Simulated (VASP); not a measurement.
# MnSe (F-43m) in VASP: further runs

Aim: see how the results for MnSe move with the level of theory and the settings. Levels: PBE, LDA. Tasks: single point, relaxation of cell and atoms.

All numbers are computed with VASP 6.6.1; they aren't measurements. Logs are shortened: lines on timing, memory, paths and dates and some standing lists are left out, and cuts for length are marked.

## (1) Starting point

It takes space group F-43m (No. 216, cubic). The conventional cell has a = 5.820 Å, b = 5.820 Å, c = 5.820 Å, α = 90.00°, β = 90.00°, γ = 90.00°. Around Se (site symmetry -43m) lie 4 Mn at 2.52 Å. Mn (site symmetry -43m) is surrounded by 4 Se at 2.52 Å.

## (2) Single point, PBE, collinear spin, ferromagnetic start

Contents of INCAR:

```
ALGO = Normal
EDIFF = 1E-7
ENCUT = 520
GGA = PE
ISIF = 2
ISMEAR = 0
ISPIN = 2
LASPH = True
LCHARG = False
LMAXMIX = 4
LORBIT = 11
LREAL = False
LWAVE = False
MAGMOM = 0 4
NELM = 120
PREC = Accurate
SIGMA = 0.02
```

Contents of KPOINTS:

```
k-points
0
Gamma
  8 8 8
```

Contents of POSCAR:

```
MnSe
4.1154
    0.000000000000      0.707100160373      0.707100160373
    0.707100160373      0.000000000000      0.707100160373
    0.707100160373      0.707100160373      0.000000000000
Se Mn
1 1
Direct
    0.7500000000      0.7500000000      0.7500000000
    0.0000000000      0.0000000000      0.0000000000
```

Potentials or basis: VASP PAW PBE potentials, release 64 (Se, Mn_pv).

The run is started by

```bash
$ cat potpaw_PBE.64/Se/POTCAR potpaw_PBE.64/Mn_pv/POTCAR > POTCAR
$ mpirun -np 1 vasp_std > vasp.out
```

OUTCAR:

```text
EDIFF = 1E-7
   ENCUT = 520
   GGA = PE
   ISIF = 2
   ISMEAR = 0
   ISPIN = 2
   LASPH = True
   LORBIT = 11
   LREAL = False
   NELM = 120
   PREC = Accurate

 ion  position               nearest neighbor table
   1  0.750  0.750  0.750-   2 2.52   2 2.52   2 2.52   2 2.52
   2  0.000  0.000  0.000-   1 2.52   1 2.52   1 2.52   1 2.52

  LATTYP: Found a face centered cubic cell.
 ALAT       =     5.8200000000

  Lattice vectors:

 A1 = (   0.0000000000,   2.9100000000,   2.9100000000)
 A2 = (   2.9100000000,   0.0000000000,   2.9100000000)
 A3 = (   2.9100000000,   2.9100000000,   0.0000000000)

Analysis of symmetry for initial positions (statically):
=====================================================================
 Subroutine PRICEL returns:
 Original cell was already a primitive cell.

 Routine SETGRP: Setting up the symmetry group for a
 face centered cubic supercell.

 Subroutine GETGRP returns: Found 24 space group operations
 (whereof 24 operations were pure point group operations)
 out of a pool of 48 trial point group operations.

The static configuration has the point symmetry T_d .

Analysis of symmetry for dynamics (positions and initial velocities):
=====================================================================
 Subroutine PRICEL returns:
 Original cell was already a primitive cell.

 Routine SETGRP: Setting up the symmetry group for a
 face centered cubic supercell.

 Subroutine GETGRP returns: Found 24 space group operations
 (whereof 24 operations were pure point group operations)
 out of a pool of 48 trial point group operations.

The dynamic configuration has the point symmetry T_d .

Analysis of structural, dynamic, and magnetic symmetry:
=====================================================================
 Subroutine PRICEL returns:
 Original cell was already a primitive cell.

 Routine SETGRP: Setting up the symmetry group for a
 face centered cubic supercell.

 Subroutine GETGRP returns: Found 24 space group operations
 (whereof 24 operations were pure point group operations)
 out of a pool of 48 trial point group operations.

The overall configuration has the point symmetry T_d .

 Subroutine INISYM returns: Found 24 space group operations
 (whereof 24 operations are pure point group operations),
 and found     1 'primitive' translations

----------------------------------------------------------------------------------------

                                     Primitive cell

  volume of cell :      49.2843

  direct lattice vectors                    reciprocal lattice vectors
     0.000000000  2.910000000  2.910000000    -0.171821306  0.171821306  0.171821306
     2.910000000  0.000000000  2.910000000     0.171821306 -0.171821306  0.171821306
     2.910000000  2.910000000  0.000000000     0.171821306  0.171821306 -0.171821306

  length of vectors
     4.115361467  4.115361467  4.115361467     0.297603232  0.297603232  0.297603232

  position of ions in fractional coordinates (direct lattice)
     0.750000000  0.750000000  0.750000000
     0.000000000  0.000000000  0.000000000

  ion indices of the primitive-cell ions
   primitive index   ion index
                 1           1
                 2           2

----------------------------------------------------------------------------------------

 KPOINTS: k-points

Automatic generation of k-mesh.
 Grid dimensions read from file:
 generate k-points for:    8    8    8

 Generating k-lattice:

  Cartesian coordinates                     Fractional coordinates (reciprocal lattice)
    -0.021477663  0.021477663  0.021477663     0.125000000  0.000000000  0.000000000
     0.021477663 -0.021477663  0.021477663     0.000000000  0.125000000  0.000000000
     0.021477663  0.021477663 -0.021477663     0.000000000  0.000000000  0.125000000

  Length of vectors
     0.037200404  0.037200404  0.037200404

  Shift w.r.t. Gamma in fractional coordinates (k-lattice)
     0.000000000  0.000000000  0.000000000

 Subroutine IBZKPT returns following result:
 ===========================================

 Found     29 irreducible k-points:

 Following reciprocal coordinates:
            Coordinates               Weight
  0.000000  0.000000  0.000000      1.000000
  0.125000  0.000000  0.000000      8.000000
  0.250000  0.000000  0.000000      8.000000
  0.375000  0.000000  0.000000      8.000000
  0.500000  0.000000  0.000000      4.000000
  0.125000  0.125000  0.000000      6.000000
[... 21 lines left out ...]
 -0.375000  0.500000  0.125000     12.000000
 -0.250000  0.500000  0.250000      6.000000
   k-points           NKPTS =     29   k-points in BZ     NKDIM =     29   number of bands    NBANDS=     15
   number of dos      NEDOS =    301   number of ions     NIONS =      2
   total plane-waves  NPLWV =  32768
   dimension x,y,z NGX =    32 NGY =   32 NGZ =   32
   dimension x,y,z NGXF=    64 NGYF=   64 NGZF=   64
   ions per type =               1   1
   NGX,Y,Z   is equivalent  to a cutoff of  12.93, 12.93, 12.93 a.u.
   NGXF,Y,Z  is equivalent  to a cutoff of  25.85, 25.85, 25.85 a.u.
 SYSTEM =  unknown system
   PREC   = accura    normal or accurate (medium, high low for compatibility)
   ISTART =      0    job   : 0-new  1-cont  2-samecut
   ICHARG =      2    charge: 1-file 2-atom 10-const
   ISPIN  =      2    spin polarized calculation?
   LNONCOLLINEAR =      F non collinear calculations
   LSORBIT =      F    spin-orbit coupling
   LASPH  =      T    aspherical Exc in radial PAW
   ENCUT  =  520.0 eV  38.22 Ry    6.18 a.u.   7.65  7.65  7.65*2*pi/ulx,y,z
   NELM   =    120;   NELMIN=  2; NELMDL= -5     # of ELM steps
   EDIFF  = 0.1E-06   stopping-criterion for ELM
   LREAL  =      F    real-space projection
   EDIFFG = 0.1E-05   stopping-criterion for IOM
   NSW    =      0    number of steps for IOM
   IBRION =     -1    ionic relax: 0-MD 1-quasi-New 2-CG
   NFREE  =      0    steps in history (QN), initial steepest desc. (CG)
   ISIF   =      2    stress and relaxation
   ISYM   =      2    0-nonsym 1-usesym 2-fastsym
   POTIM  = 0.5000    time-step for ionic-motion
   TEBEG  =    0.0;   TEEND  =   0.0 temperature during run
   PSTRESS=    0.0 pullay stress
   NELECT =      19.0000    total number of electrons
   NUPDOWN=      -1.0000    fix difference up-down
   EMIN   =  10.00;   EMAX   =-10.00  energy-range for DOS
   EFERMI =   0.00;   METHOD = LEGACY
   ISMEAR =     0;   SIGMA  =   0.02  broadening in eV -4-tet -1-fermi 0-gaus
   EFERMI_NEDOS =   21; number of points for ismear=-14 and -15
   IALGO  =     38    algorithm
   IMIX   =      4    mixing-type and parameters
     AMIX     =   0.40;   BMIX     =  1.00
     AMIX_MAG =   1.60;   BMIX_MAG =  1.00
  volume/ion in A,a.u.               =      24.64       166.29
  Fermi-wavevector in a.u.,A,eV,Ry     =   1.191488  2.251586 19.315428  1.419644
  Thomas-Fermi vector in A             =   2.327549
   LORBIT       =     11    0 simple, 1 ext, 2 COOP (PROOUT), +10 PAW based schemes
   GGA     = PE    functional components
   LHFCALC =     F    Hartree Fock is set to
   AEXX    =    0.0000 exact exchange contribution
   IVDW    =     0    specifies the selected vdW correction
   LEPSILON=     F    determine dielectric tensor
   LRPA    =     F    only Hartree local field effects (RPA)
 spin polarized calculation
 Gauss-broadening in eV      SIGMA  =   0.02
  energy-cutoff  :      520.00
  volume of cell :       49.28
 maximum number of plane-waves:      1363
   NGX = 15   NGY = 15   NGZ = 15

 number of electron      19.0000013 magnetization       4.8789220

 Free energy of the ion-electron system (eV)
  ---------------------------------------------------
  ext. energy  EPLUGINS =         0.00000000
  ---------------------------------------------------
  free energy    TOTEN  =       -13.16696746 eV

  energy without entropy =      -13.16666565  energy(sigma->0) =      -13.16681656

 E-fermi :   3.8472     XC(G=0):  -9.1340

 val. band max:        3.8160599431   @ k =  -0.2500   0.5000   0.2500
 cond. band min:       3.8507237873   @ k =   0.5000   0.3750   0.0000
 fundamental gap:      0.0346638442
 Fermi energy:         3.8472401982

 spin component 1

 k-point     1 :       0.0000    0.0000    0.0000
  band No.  band energies     occupation
      1     -47.0118      1.00000
      2     -47.0118      1.00000
      3     -47.0118      1.00000
      4     -10.1325      1.00000
      5      -0.8392      1.00000
      6      -0.8392      1.00000
      7      -0.8392      1.00000
      8       0.5375      1.00000
      9       0.5375      1.00000
     10       4.1395      0.00000
     11       4.1395      0.00000
     12       4.1395      0.00000
     13       4.5027      0.00000
     14       9.2774      0.00000
     15       9.2774      0.00000
[... 487 lines left out ...]
 k-point    29 :      -0.2500    0.5000    0.2500
  band No.  band energies     occupation
      1     -47.0135      1.00000
      2     -47.0129      1.00000
      3     -47.0126      1.00000
      4      -9.3194      1.00000
      5      -1.1400      1.00000
      6      -1.1171      1.00000
      7      -0.2164      1.00000
      8       0.5343      1.00000
      9       0.7818      1.00000
     10       0.8077      1.00000
     11       1.0743      1.00000
     12       1.9353      1.00000
     13       8.4255      0.00000
     14       9.5111      0.00000
     15       9.9845      0.00000
 Fermi energy:         3.8472401982

 spin component 2

 k-point     1 :       0.0000    0.0000    0.0000
  band No.  band energies     occupation
      1     -42.4686      1.00000
      2     -42.4686      1.00000
      3     -42.4686      1.00000
      4      -9.8965      1.00000
      5       0.8350      1.00000
      6       0.8350      1.00000
      7       0.8350      1.00000
      8       4.5623      0.00000
      9       4.5623      0.00000
     10       5.4793      0.00000
     11       6.7339      0.00000
     12       6.7339      0.00000
     13       6.7339      0.00000
     14      10.3197      0.00000
     15      10.3197      0.00000
[... 487 lines left out ...]
 k-point    29 :      -0.2500    0.5000    0.2500
  band No.  band energies     occupation
      1     -42.4712      1.00000
      2     -42.4703      1.00000
      3     -42.4698      1.00000
      4      -9.1429      1.00000
      5      -0.3772      1.00000
      6      -0.2364      1.00000
      7       0.5857      1.00000
      8       3.8161      0.98627
      9       4.3348      0.00000
     10       4.8303      0.00000
     11       5.0427      0.00000
     12       5.5426      0.00000
     13       9.6129      0.00000
     14      10.8279      0.00000
     15      10.9839      0.00000

------------------------ aborting loop because EDIFF is reached ----------------------------------------

  FORCE on cell =-STRESS in cart. coord.  units (eV):
  Direction    XX          YY          ZZ          XY          YZ          ZX
  --------------------------------------------------------------------------------------
  -------------------------------------------------------------------------------------
  Total        0.8061682      0.8061682      0.8061682      0.0000000      0.0000000     -0.0000000
  in kB       26.2076025     26.2076025     26.2076025      0.0000000      0.0000000     -0.0000000
  external PRESSURE =      26.2076025 kB  Pullay stress =       0.0000000 kB

 VOLUME and BASIS-vectors are now :
 -----------------------------------------------------------------------------
  energy-cutoff  :      520.00
  volume of cell :       49.28
      direct lattice vectors                 reciprocal lattice vectors
     0.000000000  2.910000000  2.910000000    -0.171821306  0.171821306  0.171821306
     2.910000000  0.000000000  2.910000000     0.171821306 -0.171821306  0.171821306
     2.910000000  2.910000000  0.000000000     0.171821306  0.171821306 -0.171821306

 POSITION                                       TOTAL-FORCE (eV/Angst)
 -----------------------------------------------------------------------------------
      4.36500      4.36500      4.36500        -0.000000     -0.000000     -0.000000
      0.00000      0.00000      0.00000         0.000000      0.000000      0.000000
 -----------------------------------------------------------------------------------
    total drift:                                0.000000      0.000000      0.000000

  FREE ENERGIE OF THE ION-ELECTRON SYSTEM (eV)
  ---------------------------------------------------
  free  energy   TOTEN  =       -13.1669674570 eV

  energy  without entropy=      -13.1666656532  energy(sigma->0) =      -13.16681656

 total charge

# of ion       s       p       d       tot
------------------------------------------
    1        1.434   2.458   0.031   3.923
    2        0.268   6.206   4.908  11.383
--------------------------------------------------
tot          1.702   8.665   4.940  15.306

 magnetization (x)

# of ion       s       p       d       tot
------------------------------------------
    1        0.011   0.052   0.021   0.084
    2        0.054   0.066   4.183   4.303
--------------------------------------------------
tot          0.065   0.119   4.203   4.388
```

Run time: 40 s. Hardware: 1 thread of Intel Xeon Platinum 8488C (Sapphire Rapids), shared host; peak memory 0.21 GiB.

Results:

```
Free energy                                           : -13.1670 eV
Pressure                                              : 2.6 GPa
Band gap on the k mesh                                : none (metal or under the smearing width)
Net moment                                            : 4.88 μB per cell
Site moments                                          : Se +0.08; Mn +4.30 μB
Valence electrons inside the program's atomic spheres : Se 3.92; Mn 11.38
```

Caveat: a cell with one magnetic atom can't hold antiferromagnetic order, which such compounds often take; semilocal functionals often make such compounds metallic where correlation or magnetic order opens a gap, which also shifts bond lengths.

## (3) Single point, PBE, collinear spin, ferromagnetic start

Contents of run.py:

```python
from ase import Atoms
from ase.calculators.vasp import Vasp
from ase.dft.bandgap import bandgap

atoms = Atoms(
    ['Se', 'Mn'],
    cell=[[0.0, 2.91, 2.91], [2.91, 0.0, 2.91], [2.91, 2.91, 0.0]],
    scaled_positions=[[0.75, 0.75, 0.75], [0.0, 0.0, 0.0]],
    pbc=True,
)
atoms.set_initial_magnetic_moments([0.0, 4.0])
calc = Vasp(
    directory='calc',
    xc='pbe',
    pp='PBE',
    setups='materialsproject',
    prec='Accurate',
    encut=520,
    ediff=1e-06,
    ismear=0,
    sigma=0.02,
    lreal=False,
    lasph=True,
    nelm=120,
    algo='Normal',
    isif=2,
    lwave=False,
    lcharg=False,
    ispin=2,
    lorbit=11,
    lmaxmix=4,
    kpts=[8, 8, 8],
    gamma=True,
    nbands=20,
)
atoms.calc = calc

print('energy (eV):', atoms.get_potential_energy())
print('free energy (eV):', atoms.get_potential_energy(force_consistent=True))
print('forces (eV/A):')
print(atoms.get_forces())
print('stress (eV/A^3, Voigt):', atoms.get_stress())
print('Fermi level (eV):', calc.get_fermi_level())
print('moment (muB):', atoms.get_magnetic_moment())
print('site moments (muB):', atoms.get_magnetic_moments())
gap, top, bottom = bandgap(calc)
print('band gap (eV):', gap, 'from (spin, k, band)', top, 'to', bottom)
```

Potentials or basis: VASP PAW PBE potentials, release 64 (Se, Mn_pv).

The run is started by

```bash
$ python run.py
```

Run time: 54 s. Hardware: 1 thread of Intel Xeon Platinum 8488C (Sapphire Rapids), shared host; peak memory 0.22 GiB.

Results (log left out):

| Item | Value |
| --- | --- |
| Free energy | -13.1670 eV |
| Pressure | 2.6 GPa |
| Band gap on the k mesh | none (metal or under the smearing width) |
| Net moment | 4.88 μB per cell |
| Site moments | Se +0.08; Mn +4.30 μB |
| Valence electrons inside the program's atomic spheres | Se 3.92; Mn 11.38 |

Levels at points of the mesh, in eV from the Fermi level:
Spin up:
```csv
k point,band 8,band 9,band 10,band 11,band 12,band 13,band 14,band 15,band 16,band 17
"(0.00, 0.00, 0.00)",-3.31,-3.31,0.29,0.29,0.29,0.66,5.43,5.43,5.43,10.43
"(0.50, 0.00, 0.00)",-3.22,-3.22,-3.03,-0.76,-0.76,2.49,5.91,5.91,6.92,10.14
"(0.50, 0.50, 0.00)",-3.26,-3.15,-2.87,-2.20,-2.20,2.42,3.86,9.28,10.38,10.38
```
Spin down:
| k point | band 3 | band 4 | band 5 | band 6 | band 7 | band 8 | band 9 | band 10 | band 11 | band 12 |
| --- | --- | --- | --- | --- | --- | --- | --- | --- | --- | --- |
| (0.00, 0.00, 0.00) | -46.32 | -13.74 | -3.01 | -3.01 | -3.01 | 0.72 | 0.72 | 1.63 | 2.89 | 2.89 |
| (0.50, 0.00, 0.00) | -46.32 | -13.18 | -5.00 | -2.96 | -2.96 | 0.72 | 0.81 | 0.81 | 1.89 | 1.89 |
| (0.50, 0.50, 0.00) | -46.32 | -12.99 | -4.91 | -3.12 | -3.12 | -0.04 | 0.71 | 1.05 | 1.11 | 1.11 |

Caveat: a cell with one magnetic atom can't hold antiferromagnetic order, which such compounds often take; semilocal functionals often make such compounds metallic where correlation or magnetic order opens a gap, which also shifts bond lengths. With open d or f shells a metallic result of PBE can be an artefact of self-interaction; +U or a hybrid may open a gap.

## (4) Single point, LDA, collinear spin, ferromagnetic start

Contents of INCAR:

```
SYSTEM = MnSe
PREC = Accurate
ENCUT = 520
EDIFF = 1E-6
ISMEAR = 0
SIGMA = 0.05
LREAL = .False.
LASPH = .True.
NELM = 150
ALGO = Fast
ISIF = 2
LWAVE = .False.
LCHARG = .True.
ISPIN = 2
MAGMOM = 0 4
LORBIT = 11
LMAXMIX = 4
GGA = CA
LELF = .True.
LVHAR = .True.
NBANDS = 20
```

Contents of KPOINTS:

```
Automatic mesh
0
Gamma
  8 8 8
  0 0 0
```

Contents of POSCAR:

```
MnSe
1.0
    0.0000000000      2.9100000000      2.9100000000
    2.9100000000      0.0000000000      2.9100000000
    2.9100000000      2.9100000000      0.0000000000
Se Mn
1 1
Cartesian
    4.3650000000      4.3650000000      4.3650000000
    0.0000000000      0.0000000000      0.0000000000
```

Potentials or basis: VASP PAW LDA potentials, release 54 (Se, Mn_pv).

The run is started by

```bash
$ cat potpaw_LDA.54/Se/POTCAR potpaw_LDA.54/Mn_pv/POTCAR > POTCAR
$ mpirun -np 1 vasp_std > vasp.out
```

Wall time 21 s (1 thread of Intel Xeon 6975P-C (Granite Rapids), shared host); peak memory 0.18 GiB.

The run converged. Its results:

- Free energy: -13.9560 eV
- Pressure: -3.7 GPa
- Band gap on the k mesh: none (metal or under the smearing width)
- Net moment: 4.71 μB per cell
- Site moments: Se +0.09; Mn +4.16 μB
- Valence electrons inside the program's atomic spheres: Se 3.90; Mn 11.41

Levels at points of the mesh, in eV from the Fermi level:
Spin up:
```tsv
k point	band 10	band 11	band 12	band 13	band 14	band 15
(0.00, 0.00, 0.00)	0.61	0.61	0.61	0.82	5.69	5.69
(0.50, 0.00, 0.00)	-2.57	-0.43	-0.43	2.68	6.17	6.17
(0.50, 0.50, 0.00)	-2.44	-1.83	-1.83	2.67	4.08	9.36
```
Spin down:
```tsv
k point	band 4	band 5	band 6	band 7	band 8	band 9	band 10	band 11
(0.00, 0.00, 0.00)	-13.56	-2.83	-2.83	-2.83	0.61	0.61	1.52	2.91
(0.50, 0.00, 0.00)	-12.99	-4.83	-2.76	-2.76	0.66	0.71	0.71	1.87
(0.50, 0.50, 0.00)	-12.80	-4.75	-2.89	-2.89	-0.09	0.61	0.92	1.06
```

Caveat: a cell with one magnetic atom can't hold antiferromagnetic order, which such compounds often take; semilocal functionals often make such compounds metallic where correlation or magnetic order opens a gap, which also shifts bond lengths.

(Part 1 of 2 ends here.)
